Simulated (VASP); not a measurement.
# BiBrO (P4/nmm) in VASP: single point with PBEsol

Aim: the single point of BiBrO with PBEsol.

Everything below comes from runs of VASP 6.6.1. Logs are shortened: lines on timing, memory, paths and dates and some standing lists are left out, and cuts for length are marked.

## 1. The crystal as given

The structure is tetragonal, space group P4/nmm (No. 129). Conventional cell: a = 3.905 Å, b = 3.905 Å, c = 8.339 Å, α = 90.00°, β = 90.00°, γ = 90.00°. Bi (site symmetry 4mm) is surrounded by 4 O at 2.32 Å. Around Br (site symmetry 4mm) lie 4 Bi at 3.16 Å and 4 O at 3.41 Å. O (site symmetry -4m2) is surrounded by 4 Bi at 2.32 Å.

The cell is a database's computed one.

## 2. Single point, PBEsol

File INCAR:

```
SYSTEM = BiBrO
PREC = Accurate
ENCUT = 520
EDIFF = 1E-6
ISMEAR = -1
SIGMA = 0.01
LREAL = Auto
LASPH = .True.
NELM = 100
ALGO = Normal
ISIF = 2
LWAVE = .False.
LCHARG = .True.
GGA = PS
LELF = .True.
LVHAR = .True.
NBANDS = 192
```

File KPOINTS:

```
Automatic mesh
0
Gamma
  1 1 1
  0 0 0
```

File POSCAR:

```
BiBrO
1.0
    7.8101504229      3.9050752115      0.0000000000
   -7.8101504229      7.8101504229      0.0000000000
    0.0000000000      0.0000000000      8.3389977327
Bi Br O
12 12 12
Direct
    0.1666666667      0.1666666666      0.8496025790
    0.5000000000      0.0000000000      0.8496025790
    0.8333333333      0.3333333334      0.8496025790
    0.1666666667      0.4166666666      0.1503974210
    0.5000000000      0.2500000000      0.1503974210
    0.8333333333      0.0833333334      0.1503974210
    0.1666666667      0.6666666666      0.8496025790
    0.5000000000      0.5000000000      0.8496025790
    0.8333333333      0.8333333333      0.8496025790
    0.1666666667      0.9166666666      0.1503974210
    0.5000000000      0.7500000000      0.1503974210
    0.8333333333      0.5833333334      0.1503974210
    0.1666666667      0.4166666666      0.6641212579
    0.5000000000      0.2500000000      0.6641212579
    0.8333333333      0.0833333334      0.6641212579
    0.1666666667      0.1666666666      0.3358787421
    0.5000000000      0.0000000000      0.3358787421
    0.8333333333      0.3333333334      0.3358787421
    0.1666666667      0.9166666666      0.6641212579
    0.5000000000      0.7500000000      0.6641212579
    0.8333333333      0.5833333334      0.6641212579
    0.1666666667      0.6666666666      0.3358787421
    0.5000000000      0.5000000000      0.3358787421
    0.8333333333      0.8333333333      0.3358787421
    0.0000000000      0.0000000000      0.0000000000
    0.3333333333      0.3333333334      0.0000000000
    0.6666666667      0.1666666666      0.0000000000
    0.0000000000      0.2500000000      0.0000000000
    0.3333333333      0.0833333334      0.0000000000
    0.6666666667      0.4166666666      0.0000000000
    0.0000000000      0.5000000000      0.0000000000
    0.3333333333      0.8333333333      0.0000000000
    0.6666666667      0.6666666666      0.0000000000
    0.0000000000      0.7500000000      0.0000000000
    0.3333333333      0.5833333334      0.0000000000
    0.6666666667      0.9166666666      0.0000000000
```

Potentials or basis: VASP PAW PBE potentials, release 64 (Bi_d, Br, O).

On the command line:

```bash
$ cat potpaw_PBE.64/Bi_d/POTCAR potpaw_PBE.64/Br/POTCAR potpaw_PBE.64/O/POTCAR > POTCAR
$ mpirun -np 1 vasp_gam > vasp.out
```

OUTCAR:

```text
SYSTEM = BiBrO
   PREC = Accurate
   ENCUT = 520
   EDIFF = 1E-6
   ISMEAR = -1
   LREAL = Auto
   LASPH = .True.
   NELM = 100
   ISIF = 2
   GGA = PS

 ion  position               nearest neighbor table
   1  0.167  0.167  0.850-  29 2.32  25 2.32  28 2.32  26 2.32  14 3.16  13 3.16  19 3.16  15 3.16
                             5 3.73   4 3.73  10 3.73   6 3.73   2 3.91   9 3.91   8 3.91   3 3.91
   2  0.500  0.000  0.850-  27 2.32  32 2.32  29 2.32  36 2.32  15 3.16  19 3.16  14 3.16  20 3.16
                             6 3.73  10 3.73   5 3.73  11 3.73   1 3.91   9 3.91   7 3.91   3 3.91
   3  0.833  0.333  0.850-  30 2.32  31 2.32  28 2.32  27 2.32  14 3.16  15 3.16  21 3.16  13 3.16
                             5 3.73   6 3.73  12 3.73   4 3.73   8 3.91   7 3.91   2 3.91   1 3.91
   4  0.167  0.417  0.150-  26 2.32  28 2.32  31 2.32  35 2.32  23 3.16  22 3.16  16 3.16  18 3.16
                             8 3.73   7 3.73   1 3.73   3 3.73   5 3.91   6 3.91  11 3.91  12 3.91
   5  0.500  0.250  0.150-  29 2.32  30 2.32  26 2.32  27 2.32  16 3.16  18 3.16  17 3.16  23 3.16
                             1 3.73   3 3.73   2 3.73   8 3.73   6 3.91   4 3.91  10 3.91  12 3.91
   6  0.833  0.083  0.150-  27 2.32  28 2.32  25 2.32  36 2.32  17 3.16  18 3.16  16 3.16  24 3.16
                             2 3.73   3 3.73   1 3.73   9 3.73   5 3.91   4 3.91  11 3.91  10 3.91
   7  0.167  0.667  0.850-  35 2.32  31 2.32  32 2.32  34 2.32  20 3.16  19 3.16  13 3.16  21 3.16
                            11 3.73  10 3.73   4 3.73  12 3.73   8 3.91   3 3.91   2 3.91   9 3.91
   8  0.500  0.500  0.850-  26 2.32  33 2.32  30 2.32  35 2.32  13 3.16  21 3.16  20 3.16  14 3.16
                             4 3.73  12 3.73  11 3.73   5 3.73   3 3.91   7 3.91   9 3.91   1 3.91
   9  0.833  0.833  0.850-  36 2.32  34 2.32  33 2.32  25 2.32  21 3.16  20 3.16  19 3.16  15 3.16
[... 29 lines left out ...]
  35  0.333  0.583  0.000-   7 2.32  11 2.32   8 2.32   4 2.32
  36  0.667  0.917  0.000-   9 2.32  11 2.32   2 2.32   6 2.32

  LATTYP: Found a simple monoclinic cell.
 ALAT       =     8.7320136301
 B/A-ratio  =     0.9549913784
 C/A-ratio  =     1.2649110641
 COS(beta)  =    -0.3162277660

  Lattice vectors:

 A1 = (   7.8101504229,   3.9050752115,   0.0000000000)
 A2 = (   0.0000000000,   0.0000000000,  -8.3389977327)
 A3 = (  -7.8101504229,   7.8101504229,   0.0000000000)

Analysis of symmetry for initial positions (statically):
=====================================================================
 Subroutine PRICEL returns following result:

  LATTYP: Found a simple tetragonal cell.
 ALAT       =     3.9050752107
 C/A-ratio  =     2.1354256404

  Lattice vectors:

 A1 = (   3.9050752107,   0.0000000004,   0.0000000000)
 A2 = (  -0.0000000008,   3.9050752119,   0.0000000000)
 A3 = (   0.0000000000,   0.0000000000,   8.3389977327)

   6 primitive cells build up your supercell.

 Routine SETGRP: Setting up the symmetry group for a
 simple monoclinic supercell.

 Subroutine GETGRP returns: Found  4 space group operations
 (whereof  2 operations were pure point group operations)
 out of a pool of  4 trial point group operations.

The static configuration has the point symmetry C_2 .
 The point group associated with its full space group is C_2h.

Analysis of symmetry for dynamics (positions and initial velocities):
=====================================================================
 Subroutine PRICEL returns following result:

  LATTYP: Found a simple tetragonal cell.
 ALAT       =     3.9050752107
 C/A-ratio  =     2.1354256404

  Lattice vectors:

 A1 = (   3.9050752107,   0.0000000004,   0.0000000000)
 A2 = (  -0.0000000008,   3.9050752119,   0.0000000000)
 A3 = (   0.0000000000,   0.0000000000,   8.3389977327)

   6 primitive cells build up your supercell.

 Routine SETGRP: Setting up the symmetry group for a
 simple monoclinic supercell.

 Subroutine GETGRP returns: Found  4 space group operations
 (whereof  2 operations were pure point group operations)
 out of a pool of  4 trial point group operations.

The dynamic configuration has the point symmetry C_2 .
 The point group associated with its full space group is C_2h.

 Subroutine INISYM returns: Found  4 space group operations
 (whereof  2 operations are pure point group operations),
 and found     6 'primitive' translations

----------------------------------------------------------------------------------------

                                     Primitive cell

[... 21 lines left out ...]
                 2           4
                 3          13
                 4          16
                 5          25
                 6          29

----------------------------------------------------------------------------------------

 KPOINTS: Automatic mesh

Automatic generation of k-mesh.
 Grid dimensions read from file:
 generate k-points for:    1    1    1

 Generating k-lattice:

  Cartesian coordinates                     Fractional coordinates (reciprocal lattice)
     0.085359005  0.085359005  0.000000000     1.000000000  0.000000000  0.000000000
    -0.042679502  0.085359005  0.000000000     0.000000000  1.000000000  0.000000000
     0.000000000  0.000000000  0.119918488     0.000000000  0.000000000  1.000000000

  Length of vectors
     0.120715862  0.095434269  0.119918488

  Shift w.r.t. Gamma in fractional coordinates (k-lattice)
     0.000000000  0.000000000  0.000000000

 Subroutine IBZKPT returns following result:
 ===========================================

 Found      1 irreducible k-points:

 Following reciprocal coordinates:
            Coordinates               Weight
  0.000000  0.000000  0.000000      1.000000
   k-points           NKPTS =      1   k-points in BZ     NKDIM =      1   number of bands    NBANDS=    192
   number of dos      NEDOS =    301   number of ions     NIONS =     36
   total plane-waves  NPLWV = 376320
   dimension x,y,z NGX =    70 NGY =   84 NGZ =   64
   dimension x,y,z NGXF=   140 NGYF=  168 NGZF=  128
   ions per type =              12  12  12
   NGX,Y,Z   is equivalent  to a cutoff of  13.33, 12.64, 12.76 a.u.
   NGXF,Y,Z  is equivalent  to a cutoff of  26.65, 25.29, 25.52 a.u.
 SYSTEM =  BiBrO
   PREC   = accura    normal or accurate (medium, high low for compatibility)
   ISTART =      0    job   : 0-new  1-cont  2-samecut
   ICHARG =      2    charge: 1-file 2-atom 10-const
   ISPIN  =      1    spin polarized calculation?
   LNONCOLLINEAR =      F non collinear calculations
   LSORBIT =      F    spin-orbit coupling
   LASPH  =      T    aspherical Exc in radial PAW
   ENCUT  =  520.0 eV  38.22 Ry    6.18 a.u.  16.24 20.54 15.51*2*pi/ulx,y,z
   NELM   =    100;   NELMIN=  2; NELMDL= -5     # of ELM steps
   EDIFF  = 0.1E-05   stopping-criterion for ELM
   LREAL  =      T    real-space projection
   EDIFFG = 0.1E-04   stopping-criterion for IOM
   NSW    =      0    number of steps for IOM
   IBRION =     -1    ionic relax: 0-MD 1-quasi-New 2-CG
   NFREE  =      0    steps in history (QN), initial steepest desc. (CG)
   ISIF   =      2    stress and relaxation
   ISYM   =      2    0-nonsym 1-usesym 2-fastsym
   POTIM  = 0.5000    time-step for ionic-motion
   TEBEG  =    0.0;   TEEND  =   0.0 temperature during run
   PSTRESS=    0.0 pullay stress
   NELECT =     336.0000    total number of electrons
   NUPDOWN=      -1.0000    fix difference up-down
   EMIN   =  10.00;   EMAX   =-10.00  energy-range for DOS
   EFERMI =   0.00;   METHOD = LEGACY
   ISMEAR =    -1;   SIGMA  =   0.01  broadening in eV -4-tet -1-fermi 0-gaus
   EFERMI_NEDOS =   21; number of points for ismear=-14 and -15
   IALGO  =     38    algorithm
   IMIX   =      4    mixing-type and parameters
     AMIX     =   0.40;   BMIX     =  1.00
     AMIX_MAG =   1.60;   BMIX_MAG =  1.00
  volume/ion in A,a.u.               =      21.19       143.03
  Fermi-wavevector in a.u.,A,eV,Ry     =   1.245508  2.353669 21.106594  1.551291
  Thomas-Fermi vector in A             =   2.379727
   LORBIT       =      0    0 simple, 1 ext, 2 COOP (PROOUT), +10 PAW based schemes
   GGA     = PS    functional components
   LHFCALC =     F    Hartree Fock is set to
   AEXX    =    0.0000 exact exchange contribution
   IVDW    =     0    specifies the selected vdW correction
   LEPSILON=     F    determine dielectric tensor
   LRPA    =     F    only Hartree local field effects (RPA)
 non-spin polarized calculation
  energy-cutoff  :      520.00
  volume of cell :      763.00
 maximum number of plane-waves:     10274
 NGX is ok and might be reduce to    70
   NGX = 33   NGY = 41   NGZ = 31

 number of electron     336.0000030 magnetization

 Free energy of the ion-electron system (eV)
  ---------------------------------------------------
  ext. energy  EPLUGINS =         0.00000000
  ---------------------------------------------------
  free energy    TOTEN  =      -178.61720919 eV

  energy without entropy =     -178.61720919  energy(sigma->0) =     -178.61720919

 E-fermi :   4.0123     XC(G=0): -10.0757

 val. band max:        3.6830512742   @ k =   0.0000   0.0000   0.0000
 cond. band min:       6.1175364551   @ k =   0.0000   0.0000   0.0000
 fundamental gap:      2.4344851809
 Fermi energy:         4.0122972629

 k-point     1 :       0.0000    0.0000    0.0000
  band No.  band energies     occupation
      1     -18.2829      2.00000
      2     -18.2756      2.00000
      3     -18.2756      2.00000
      4     -18.2614      2.00000
      5     -18.2614      2.00000
      6     -18.2275      2.00000
[... 172 lines left out ...]
    179       8.4361      0.00000
    180       8.4361      0.00000
 [bands above 180 left out]

------------------------ aborting loop because EDIFF is reached ----------------------------------------

  FORCE on cell =-STRESS in cart. coord.  units (eV):
  Direction    XX          YY          ZZ          XY          YZ          ZX
  --------------------------------------------------------------------------------------
  -------------------------------------------------------------------------------------
  Total       -0.5117617     -0.6324896     -0.9414527     -1.0012304      0.0000000      0.0000000
  in kB       -1.0746189     -1.3281284     -1.9769021     -2.1024259      0.0000000      0.0000000
  external PRESSURE =      -1.4598831 kB  Pullay stress =       0.0000000 kB

 VOLUME and BASIS-vectors are now :
 -----------------------------------------------------------------------------
  energy-cutoff  :      520.00
  volume of cell :      763.00
      direct lattice vectors                 reciprocal lattice vectors
     7.810150423  3.905075211  0.000000000     0.085359005  0.085359005  0.000000000
    -7.810150423  7.810150423  0.000000000    -0.042679502  0.085359005  0.000000000
     0.000000000  0.000000000  8.338997733     0.000000000  0.000000000  0.119918488

 POSITION                                       TOTAL-FORCE (eV/Angst)
 -----------------------------------------------------------------------------------
      0.00000      1.95254      7.08483        -0.000000     -0.000000     -0.070932
      3.90508      1.95254      7.08483         0.000000      0.000000     -0.070932
      3.90508      5.85761      7.08483         0.000000      0.000000     -0.070932
     -1.95254      3.90508      1.25416        -0.000000      0.000000      0.070932
      1.95254      3.90508      1.25416        -0.000000      0.000000      0.070932
      5.85761      3.90508      1.25416         0.000000      0.000000      0.070932
[... 28 lines left out ...]
     -1.95254      5.85761      0.00000         0.000000     -0.000000      0.020610
     -1.95254      9.76269      0.00000        -0.000000      0.000000      0.020610
 -----------------------------------------------------------------------------------
    total drift:                                0.000001      0.000000     -0.000015

  FREE ENERGIE OF THE ION-ELECTRON SYSTEM (eV)
  ---------------------------------------------------
  free  energy   TOTEN  =      -178.6172091947 eV

  energy  without entropy=     -178.6172091947  energy(sigma->0) =     -178.61720919
```

Run time: 4.5 min. Hardware: 1 thread of Intel Xeon Platinum 8375C at 2.90GHz (Ice Lake), shared host; peak memory 0.75 GiB.

What came out:

| Quantity | Value |
| --- | --- |
| Free energy | -178.6172 eV |
| Pressure | -0.1 GPa |
| Largest force | 0.087 eV/Å |
| Band gap on the k mesh | 2.43 eV |

Forces on the atoms (eV/Å):
```
Bi   0.000  0.000 -0.071
Bi   0.000  0.000 -0.071
Bi   0.000  0.000 -0.071
Bi   0.000  0.000  0.071
Bi   0.000  0.000  0.071
Bi   0.000  0.000  0.071
Bi   0.000  0.000 -0.071
Bi   0.000  0.000 -0.071
Bi   0.000  0.000 -0.071
Bi   0.000  0.000  0.071
Bi   0.000  0.000  0.071
Bi   0.000  0.000  0.071
Br   0.000  0.000 -0.087
Br   0.000  0.000 -0.087
Br   0.000  0.000 -0.087
Br   0.000  0.000  0.087
Br   0.000  0.000  0.087
Br   0.000  0.000  0.087
Br   0.000  0.000 -0.087
Br   0.000  0.000 -0.087
Br   0.000  0.000 -0.087
Br   0.000  0.000  0.087
Br   0.000  0.000  0.087
Br   0.000  0.000  0.087
O    0.000  0.000 -0.021
O    0.000  0.000 -0.021
O    0.000  0.000 -0.021
O    0.000  0.000  0.021
O    0.000  0.000  0.021
O    0.000  0.000  0.021
O    0.000  0.000 -0.021
O    0.000  0.000 -0.021
O    0.000  0.000 -0.021
O    0.000  0.000  0.021
O    0.000  0.000  0.021
O    0.000  0.000  0.021
```

Caveat: the k mesh is coarse (spacing up to 0.76 Å⁻¹), so the values aren't converged; the PAW data sets were made with another functional, which shifts forces and pressure a little; spin-orbit coupling is left out, which as a rule narrows the gap of such compounds by several tenths of an eV; an odd mesh through Γ misses points on the zone boundary, where band edges often lie.
